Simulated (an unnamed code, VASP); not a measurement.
# BP in two plane-wave programs

Aim: how closely do two programs agree when they are given the same cell, functional and k mesh? The structure shown is the end of the unnamed-code relaxation below.

Method: plane waves, with VASP 6.6.1 beside it; PBE, in the unnamed code.

### Step 1. Set-up

It takes space group I-4m2 (No. 119, tetragonal). Conventional cell: a = 3.242 Å, b = 3.242 Å, c = 4.366 Å, α = 90.00°, β = 90.00°, γ = 90.00°. B has 4 P at 1.95 Å nearest. Nearest to P lie 4 B at 1.95 Å. Farther neighbours are not listed.

### Step 2. The unnamed code: relaxation, PBE

The unnamed code runs on its PAW soft_1 files.

This run makes the geometry at which the two programs are then compared.

Contents of input.yaml:

```yaml
crystal:
  lattice:
    - [0.0, 2.2875446927, 2.1831412483]
    - [2.2875446927, 0.0, 2.1831412483]
    - [2.2875446927, 2.2875446927, 0.0]
  atoms:
    - { symbol: B, position: [0.0, 0.0, 0.0] }
    - { symbol: P, position: [0.75, 0.75, 0.75] }
  conventional_axes: [[-1, 1, 1], [1, -1, 1], [1, 1, -1]]
kpoints:
  mp_grid: { grid: [12, 12, 12] }
hamiltonian:
  xc: pbe
  pseudopotentials: { kind: paw, paw: { folder: soft_1 } }
scf:
  occupations: { method: gaussian, width: 0.02 }
output:
  forces: true
  stress: true
  eigenvalues: true
relax:
  adjacent_minimum: "off"
  f_tol: 0.001
  max_steps: 60
  cell: { stress_tol: 0.01, fix: [c, angles] }
```

Started as:

```
> dft run input.yaml --threads 4 --pin off --max-ram 10240MiB --backend cpu --events-out ev --progress --plain --runs-dir out
```

Numbers of over 12 decimals in the logs are rounded to 6 here.

What it wrote:

```text
Engine: dft, aarch64-unknown-linux-gnu
Pseudopotentials: kind: paw
Pseudopotential: B, paw, valence charge 3, recommended cutoff 420 eV (normal), soft_1/B.paw
Pseudopotential: P, paw, valence charge 5, recommended cutoff 420 eV (normal), soft_1/P.paw
Functional definition: PBE
  parameter kappa = 0.804
  parameter beta = 0.066725
  exchange = pbe_x(kappa = kappa, mu = beta*pi^2/3)
  correlation = pbe_c(beta = beta)
Crystal: 2 atoms, lattice volume = 22.848 Å³
Basis set: ecut = 420 eV, 443 PW (Γ), exchange–correlation on 48×48×48 points (8 copies of the dense FFT grid, shifted against one another)
Bands: 8, of which v1, the nominal top of the filled ones, is band 4 counted from 1 (3 counted from 0)
Symmetry: 8 space group operations
Space group: I-4m2 (ITA 119), of the structure as read, at distance tolerance 2.8e-5 Å
k-points: 163 of 1728 (time reversal used)
Non-local potential: B, projectors of the file, l = 0: 2, l = 1: 2, l = 2: 1
Non-local potential: P, projectors of the file, l = 0: 2, l = 1: 2, l = 2: 1
PAW form: soft (Blöchl's): semilocal exchange-correlation on the pseudo side does not see the compensation charge
PAW one-centre angular grid: B, 110 points (default); XC on 64 Gauss nodes
PAW one-centre angular grid: P, 110 points (default); XC on 64 Gauss nodes
Initial density: superposition of atomic densities (chi_scale 0.1, normalization cell, long waves kept (reshape's long-wave potential 0.00 eV rms))
Initial wavefunctions: pseudopotential atomic-orbital guess
Functional: x = pbe(κ = 0.804, μ = 0.219515), c = pbe(β = 0.066725)
SCF iter   1: F=—  HF=-913.162918 eV  |F-HF|=—  |Δ(HF+E_count)|=         —  Δρ=9.47e-2  dr2=2.29e0  ethr=3.10e-3  ⟨swp⟩=6.3  Hψ=12398  notcnv=0
preconditioner: auto → none  [insulator: Δε(μ)=1.241 eV  Ē_g=13.098 eV  σ=0.020 eV  W_gap=1.00  n_scr=0 (ndim 8)  ℏωp=22.0 eV  f_vac=0.000  D(μ)=0.00/eV (n_scr^D=0)  ε∞_Penn≈3.8]
SCF iter   2: F=—  HF=-912.453307 eV  |F-HF|=—  |Δ(HF+E_count)|=   7.10e-1  Δρ=3.08e-2  dr2=1.62e-1  ethr=3.10e-3  ⟨swp⟩=3.0  Hψ=4069  notcnv=0
SCF iter   3: F=—  HF=-912.414332 eV  |F-HF|=—  |Δ(HF+E_count)|=   3.90e-2  Δρ=1.22e-2  dr2=2.16e-2  ethr=2.03e-3  ⟨swp⟩=3.0  Hψ=2587  notcnv=0
SCF iter   4: F=—  HF=-912.410956 eV  |F-HF|=—  |Δ(HF+E_count)|=   3.38e-3  Δρ=1.46e-3  dr2=2.33e-4  ethr=2.70e-4  ⟨swp⟩=2.7  Hψ=2368  notcnv=0
SCF iter   5: F=—  HF=-912.411021 eV  |F-HF|=—  |Δ(HF+E_count)|=   6.53e-5  Δρ=1.14e-4  dr2=1.63e-6  ethr=2.91e-6  ⟨swp⟩=2.6  Hψ=2154  notcnv=0
SCF iter   6: F=—  HF=-912.411022 eV  |F-HF|=—  |Δ(HF+E_count)|=   1.42e-6  Δρ=1.15e-5  dr2=3.07e-8  ethr=1.25e-9  ⟨swp⟩=7.2  Hψ=7913  notcnv=0
SCF iter   7: F=-912.411022 eV  HF=-912.411022 eV  |F-HF|=5.95e-11  |Δ(HF+E_count)|=   1.12e-8  Δρ=9.84e-7  dr2=2.06e-10  ethr=3.83e-10  ⟨swp⟩=2.4  Hψ=4550  notcnv=0
SCF 1 converged in 7 iterations: F = -912.411022 eV  dr2 = 2.06e-10
  greatest PAW one-centre occupation: 0.767 electrons in one spin orbital (limit 2), on the P atom at site 1 (counted from 0), in its partial waves of l = 0
relax step   1: F+E_penalty+E_count = -912.41102230 eV  Δ(F+E_penalty+E_count) = +0.000e0 eV  max|allowed force component| = 1.943e-16 eV/Å  Δτ_max = 0.0000 Å  P = +4.933 GPa  Ω = 22.848 Å³  fix = [c, alpha, beta, gamma]  reactions: c +12.869 GPa  (7 SCF iters, dr2 threshold 1.00e-7 eV, accepted)
[...]
relax step   2: F+E_penalty+E_count = -912.41124958 eV  Δ(F+E_penalty+E_count) = -2.273e-4 eV  max|allowed force component| = 9.021e-17 eV/Å  Δτ_max = 0.0000 Å  P = +4.451 GPa  Ω = 22.909 Å³  energy of the carried Pulay correction = -2.885e-5 eV  fix = [c, alpha, beta, gamma]  reactions: c +12.582 GPa  (4 SCF iters, dr2 threshold 2.00e-7 eV, accepted)
[...]
relax step   3: F+E_penalty+E_count = -912.41127971 eV  Δ(F+E_penalty+E_count) = -3.013e-5 eV  max|allowed force component| = 1.318e-16 eV/Å  Δτ_max = 0.0000 Å  P = +4.133 GPa  Ω = 22.950 Å³  energy of the carried Pulay correction = -4.810e-5 eV  fix = [c, alpha, beta, gamma]  reactions: c +12.392 GPa  (4 SCF iters, dr2 threshold 2.00e-7 eV, accepted)
[...]
relax step   4: F+E_penalty+E_count = -912.41132685 eV  Δ(F+E_penalty+E_count) = -4.714e-5 eV  max|allowed force component| = 1.527e-16 eV/Å  Δτ_max = 0.0000 Å  P = +4.136 GPa  Ω = 22.950 Å³  fix = [c, alpha, beta, gamma]  reactions: c +12.394 GPa  stress off target by 7.52e-3 GPa on what of the cell is left free  SCF on the basis re-selected at this cell (its energy is not comparable with the rows above)  (5 SCF iters)
basis re-selected at this cell: Δ(F+E_penalty+E_count) = -4.714e-5 eV, ΔP = +0.004 GPa vs the last step (what re-selecting the basis moved, of the pressure what is left beyond the Pulay correction that the steps carried, after the strain that the cell walked since its last selection, with what the two solves' SCF thresholds leave and, on support functions, any second-order correction that the steps lacked; it is no m [...]
SCF converged after 5 iterations
Free energy (F): -912.411327 eV
Harris-Foulkes:  -912.411327 eV  (|F-HF|=5.68e-13)
Internal energy: -912.411327 eV  (E = F + TS)
E sigma→0 (E₀):  -912.411327 eV
Fermi energy:    10.042051 eV
--- Per-component energies (eV) ---
  E_band       = 23.478910
  E_kinetic    = 121.527150
  E_local      = -60.042064  (includes V_loc(G=0)·N_el)
  E_nonlocal   = 39.956341
  E_hartree    = 16.861150
  E_xc         = -107.116419
  E_vxc        = -101.468336  (∫ρ·V_xc dr)
  E_paw        = -636.307228  (= ΣΔE_a)
  E_vpaw       = -10.216487  (= ΣTr[D̂ρ^β])
  E_aug_tail   = 0.000006  (compensation charges beyond the density's cutoff)
  E_ewald      = -287.290262
  E_smearing   = -0.000000  (= −TS)
  E_closure    = 0.000000  (closes the sum)
  Σ components = -912.411327   (vs F -912.411327, Δ=0.00e0)
--- Forces (eV/Å), atoms counted from 1 ---
  atom   1  B     -0.00000000     0.00000000     0.00000000
  atom   2  P      0.00000000    -0.00000000     0.00000000
  max |Σ_I F_I| component: 2.50e-16 eV/Å
--- Stress (GPa, compression-positive) ---
        0.007520       0.000000      -0.000000
        0.000000       0.007520      -0.000000
       -0.000000       0.000000      12.393757
  P = ⅓ Tr σ = 4.1363 GPa (41.363 kbar)
--- Band table (eV; the first three rows and the last of 163) ---
  k-point 0: bands = ["-6.1249", "9.3415", "9.3415", "9.7988", "12.7511", "13.0311", "13.0311", "17.1027"]
  k-point 1: bands = ["-5.9977", "8.4942", "9.1127", "9.4756", "13.0207", "13.3195", "13.4209", "17.4595"]
  k-point 2: bands = ["-5.6192", "6.6284", "8.6238", "9.0241", "13.3815", "13.8799", "13.9869", "18.3485"]
  k-point 162: bands = ["-0.8515", "1.1242", "4.9808", "4.9808", "10.4337", "10.6822", "21.7021", "21.7021"]
--- Relaxed structure (3 steps of the walk, 3 accepted, 1 SCFs on fresh bases) ---
  F+E_penalty+E_count = -912.41132685 eV   max|allowed force component| = 1.527e-16 eV/Å   (the final SCF, on the basis selected at the relaxed cell)
  cell:  # Å, volume = 22.9496 Å³
    - [0, 2.292616, 2.1831412483]
    - [2.292616, 0, 2.1831412483]
    - [2.292616, 2.292616, 0]
  atoms:
    - { symbol: B, position: [0.0, 0.0, 0.0] }
    - { symbol: P, position: [0.75, 0.75, 0.75] }
```

The job ended after 3.6 s (4 threads of Arm Neoverse V2, shared host; peak memory 0.33 GiB).

Reading the cycles: dr2 is the Hartree energy of the density residual (eV), the measure of convergence; HF is the Harris–Foulkes estimate of the energy, which meets the free energy F at convergence.

### Step 3. VASP: single point, PBE, pair 1

The same cell, functional, mesh and smearing now go to VASP, with its own data sets.

Lines of VASP's logs that name or quote its potential files are left out.

Contents of INCAR:

```
SYSTEM = BP
PREC = Accurate
ENCUT = 500
EDIFF = 1E-06
NELM = 120
ISMEAR = 0
SIGMA = 0.02
LREAL = .FALSE.
ALGO = Normal
GGA = PE
NBANDS = 10
LORBIT = 11
LWAVE = .FALSE.
LCHARG = .FALSE.
ISIF = 2
LASPH = .TRUE.
GGA_COMPAT = .FALSE.
EFERMI = MIDGAP
```

Contents of POSCAR:

```
BP
1.0
    0.0000000000      2.2926159944      2.1831412483
    2.2926159944      0.0000000000      2.1831412483
    2.2926159944      2.2926159944      0.0000000000
B P
1 1
Direct
    0.0000000000      0.0000000000      0.0000000000
    0.7500000000      0.7500000000      0.7500000000
```

Contents of KPOINTS:

```
Automatic mesh
0
Gamma
12 12 12
0 0 0
```

The projector-augmented-wave data sets are B and P (PBE family, release 64).

Started as:

```
> mpirun -np 1 vasp_std
```

What it wrote:

```text
[banner, memory and clock lines left out]
running    1 mpi-ranks, on    1 nodes
 distrk:  each k-point on    1 cores,    1 groups
 distr:  one band on    1 cores,    1 groups

 POSCAR found type information on POSCAR B P
 POSCAR found :  2 types and       2 ions
 LDA part: xc-table for (Slater+PW92), standard interpolation
 POSCAR, INCAR and KPOINTS ok, starting setup
 FFT: planning ... GRIDC
 FFT: planning ... GRID_SOFT
 FFT: planning ... GRID
 WAVECAR not read
 entering main loop
       N       E                     dE             d eps       ncg     rms          rms(c)
DAV:   1     0.889237900799E+01    0.88924E+01   -0.39340E+03  3276   0.700E+02
DAV:   2    -0.131024475320E+02   -0.21995E+02   -0.20939E+02  4576   0.111E+02
DAV:   3    -0.136344422111E+02   -0.53199E+00   -0.53105E+00  4012   0.159E+01
DAV:   4    -0.136364451160E+02   -0.20029E-02   -0.20026E-02  4022   0.109E+00
DAV:   5    -0.136364539799E+02   -0.88638E-05   -0.88637E-05  3938   0.674E-02    0.739E+00
DAV:   6    -0.129973913638E+02    0.63906E+00   -0.15004E+00  3644   0.575E+00    0.400E+00
DAV:   7    -0.129019946240E+02    0.95397E-01   -0.25583E-01  4180   0.270E+00    0.134E+00
DAV:   8    -0.128938413893E+02    0.81532E-02   -0.29017E-02  3744   0.101E+00    0.213E-01
DAV:   9    -0.128941477319E+02   -0.30634E-03   -0.66223E-04  3748   0.189E-01    0.128E-01
DAV:  10    -0.128943404950E+02   -0.19276E-03   -0.28137E-04  3784   0.110E-01    0.298E-02
DAV:  11    -0.128943492065E+02   -0.87115E-05   -0.94638E-06  4200   0.220E-02    0.320E-02
DAV:  12    -0.128943501681E+02   -0.96162E-06   -0.38340E-06  3652   0.107E-02
   1 F= -.12894350E+02 E0= -.12894350E+02  d E =-.178627E-67
```

From OUTCAR (step 3):

```text
ion  position               nearest neighbor table
   1  0.000  0.000  0.000-   2 1.95   2 1.95   2 1.95   2 1.95
   2  0.750  0.750  0.750-   1 1.95   1 1.95   1 1.95   1 1.95

  LATTYP: Found a body centered tetragonal cell.
 ALAT       =     3.2422486326
 C/A-ratio  =     1.3466834260

 Subroutine GETGRP returns: Found  8 space group operations
 (whereof  8 operations were pure point group operations)

The static configuration has the point symmetry D_2d.

 Found    163 irreducible k-points:

   k-points           NKPTS =    163   k-points in BZ     NKDIM =    163   number of bands    NBANDS=     10

   dimension x,y,z NGX =    24 NGY =   24 NGZ =   24
   dimension x,y,z NGXF=    48 NGYF=   48 NGZF=   48

   ENCUT  =  500.0 eV  36.75 Ry    6.06 a.u.   5.77  5.77  5.91*2*pi/ulx,y,z

   NELECT =       8.0000    total number of electrons

 k-points in reciprocal lattice and weights: Automatic mesh
   0.00000000  0.00000000  0.00000000       0.001
   0.08333333  0.00000000  0.00000000       0.005
   0.16666667  0.00000000  0.00000000       0.005
   0.25000000  0.00000000  0.00000000       0.005
   0.33333333  0.00000000  0.00000000       0.005
   0.41666667  0.00000000  0.00000000       0.005
   0.50000000  0.00000000  0.00000000       0.002
   0.08333333  0.08333333  0.00000000       0.001
   0.16666667  0.08333333  0.00000000       0.005
[...]
-0.33333333  0.16666667  0.50000000       0.002
  -0.25000000  0.25000000  0.50000000       0.001

 average (electrostatic) potential at core
       1 -24.5415       2 -81.0750

 E-fermi :   8.1964

 k-point     1 :       0.0000    0.0000    0.0000
  band No.  band energies     occupation
      1      -7.9725      2.00000
      2       7.4984      2.00000
      3       7.4984      2.00000
      4       7.9554      2.00000
      5      10.9029      0.00000
      6      11.1848      0.00000
      7      11.1848      0.00000
      8      15.2645      0.00000
      9      19.1854      0.00000
    ...

 k-point     2 :       0.0833    0.0000    0.0000
  band No.  band energies     occupation
      1      -7.8453      2.00000
      2       6.6495      2.00000
      3       7.2692      2.00000
      4       7.6317      2.00000
      5      11.1744      0.00000
      6      11.4744      0.00000
      7      11.5772      0.00000
      8      15.6210      0.00000
      9      18.7399      0.00000
    ...

 k-point     3 :       0.1667    0.0000    0.0000
  band No.  band energies     occupation
      1      -7.4666      2.00000
      2       4.7820      2.00000
      3       6.7796      2.00000
      4       7.1796      2.00000
      5      11.5392      0.00000
      6      12.0372      0.00000
      7      12.1453      0.00000
      8      16.5101      0.00000
      9      18.2490      0.00000
    ...

  Total       -0.0330359     -0.0330359      1.7443323      0.0000000      0.0000000      0.0000000
  in kB       -2.3063376     -2.3063376    121.7770163      0.0000000      0.0000000      0.0000000
  external PRESSURE =      39.0547804 kB  Pullay stress =       0.0000000 kB

  energy-cutoff  :      500.00
  volume of cell :       22.95
      direct lattice vectors                 reciprocal lattice vectors
     0.000000000  2.292615994  2.183141248    -0.218091473  0.218091473  0.229027783
     2.292615994  0.000000000  2.183141248     0.218091473 -0.218091473  0.229027783
     2.292615994  2.292615994  0.000000000     0.218091473  0.218091473 -0.229027783

 POSITION                                       TOTAL-FORCE (eV/Angst)
 -----------------------------------------------------------------------------------
      0.00000      0.00000      0.00000        -0.000000     -0.000000     -0.000000
      3.43892      3.43892      3.27471         0.000000      0.000000      0.000000
 -----------------------------------------------------------------------------------
    total drift:                               -0.000000     -0.000000      0.000000

  FREE ENERGIE OF THE ION-ELECTRON SYSTEM (eV)
  ---------------------------------------------------
  free  energy   TOTEN  =       -12.8943501681 eV

  energy  without entropy=      -12.8943501681  energy(sigma->0) =      -12.89435017

 total charge
# of ion       s       p       d       tot
------------------------------------------
    1        0.671   1.294   0.000   1.965
    2        0.993   1.587   0.000   2.580
--------------------------------------------------
tot          1.664   2.881   0.000   4.545

[... 3 further parts left out ...]
```

The run ends at a pressure of 3.91 GPa.

### Step 4. Comparison

Known differences besides the potentials themselves: the cutoff is 420 eV in the unnamed code and 500 eV in VASP; the unnamed code's pressure holds a Pulay correction, VASP's none. Total energies have different zeros and are not compared.

Compared:

```tsv
quantity	unnamed code	VASP	difference
pressure (GPa)	4.14	3.91	+0.23
gap on the k mesh (eV)	0.487	0.482	+0.005
```

A gap on the mesh is an upper bound, since the band edges may lie between its points.

### Step 5. The unnamed code: relaxation, PBE

This run makes the geometry at which the two programs are then compared. The cell compared in this pair holds 23.68 Å³, against 22.95 Å³ for the pair before.

The structure compared here is the end of the unnamed-code relaxation.

input.yaml, as its differences from that of step 2:

```diff
@@ -2,5 +2,5 @@
   lattice:
-    - [0.0, 2.2875446927, 2.1831412483]
-    - [2.2875446927, 0.0, 2.1831412483]
-    - [2.2875446927, 2.2875446927, 0.0]
+    - [0.0, 2.2741054671, 2.2968465218]
+    - [2.2741054671, 0.0, 2.2968465218]
+    - [2.2741054671, 2.2741054671, 0.0]
   atoms:
```

Started as:

```
> dft run input.yaml --threads 4 --pin off --max-ram 10240MiB --backend cpu --events-out ev --progress --plain --runs-dir out
```

What it wrote:

```text
[...]
Crystal: 2 atoms, lattice volume = 23.757 Å³
Basis set: ecut = 420 eV, 459 PW (Γ), exchange–correlation on 48×48×48 points (8 copies of the dense FFT grid, shifted against one another)
Bands: 8, of which v1, the nominal top of the filled ones, is band 4 counted from 1 (3 counted from 0)
Symmetry: 8 space group operations
[...]
k-points: 163 of 1728 (time reversal used)
[...]
P = ⅓ Tr σ = -1.0455 GPa (-10.455 kbar)
--- Band table (eV; the first three rows and the last of 163) ---
[...]
--- Relaxed structure (3 steps of the walk, 3 accepted, 1 SCFs on fresh bases) ---
[...]
cell:  # Å, volume = 23.6764 Å³
    - [0, 2.270266, 2.2968465218]
    - [2.270266, 0, 2.2968465218]
    - [2.270266, 2.270266, 0]
  atoms:
    - { symbol: B, position: [0, 0, 0] }
    - { symbol: P, position: [0.75, 0.75, 0.75] }
[key lines of the parts left out:]
SCF converged after 6 iterations
Free energy (F): -912.446020 eV
Fermi energy:    9.687164 eV
```

Run time: 3.7 s. Hardware: 4 threads of Arm Neoverse V2, shared host; peak memory 0.33 GiB.

### Step 6. VASP: single point, PBE, pair 2

The same cell, functional, mesh and smearing now go to VASP, with its own data sets.

INCAR is that of step 3.

Contents of POSCAR:

```
BP
1.0
    0.0000000000      2.2702663660      2.2968465218
    2.2702663660      0.0000000000      2.2968465218
    2.2702663660      2.2702663660      0.0000000000
B P
1 1
Direct
    0.0000000000      0.0000000000      0.0000000000
    0.7500000000      0.7500000000      0.7500000000
```

KPOINTS is that of step 3.

Started as:

```
> mpirun -np 1 vasp_std
```

What it wrote:

```text
[... set-up lines as in an earlier step ...]
 entering main loop
       N       E                     dE             d eps       ncg     rms          rms(c)
DAV:   1     0.799980886774E+01    0.79998E+01   -0.38640E+03  3260   0.696E+02
DAV:   2    -0.130769515989E+02   -0.21077E+02   -0.20047E+02  4554   0.106E+02
DAV:   3    -0.136050991802E+02   -0.52815E+00   -0.52674E+00  3962   0.157E+01
DAV:   4    -0.136075470459E+02   -0.24479E-02   -0.24476E-02  4054   0.117E+00
[...]
DAV:  10    -0.129283959551E+02   -0.19961E-03   -0.28842E-04  3840   0.111E-01    0.291E-02
DAV:  11    -0.129284053601E+02   -0.94050E-05   -0.10160E-05  4176   0.228E-02    0.305E-02
DAV:  12    -0.129284063469E+02   -0.98674E-06   -0.38641E-06  3656   0.107E-02
   1 F= -.12928406E+02 E0= -.12928406E+02  d E =0.000000E+00
```

(Continued in part 2 of 2.)

[Lines on the potential files, build, host, timing and source positions are cut from VASP's logs without a mark.]

[Logs are printed without paths, hosts, clocks, repeated set-up lines and the standing remarks that a program may print on its own settings, such as how far it seeks lower states.]

[Hosts, paths, dates, database ids (printed as entryN), source tags and the programs' standing remarks are cut or masked in the printed files.]

[VASP runs that did not converge can be left out without a line of their own.]
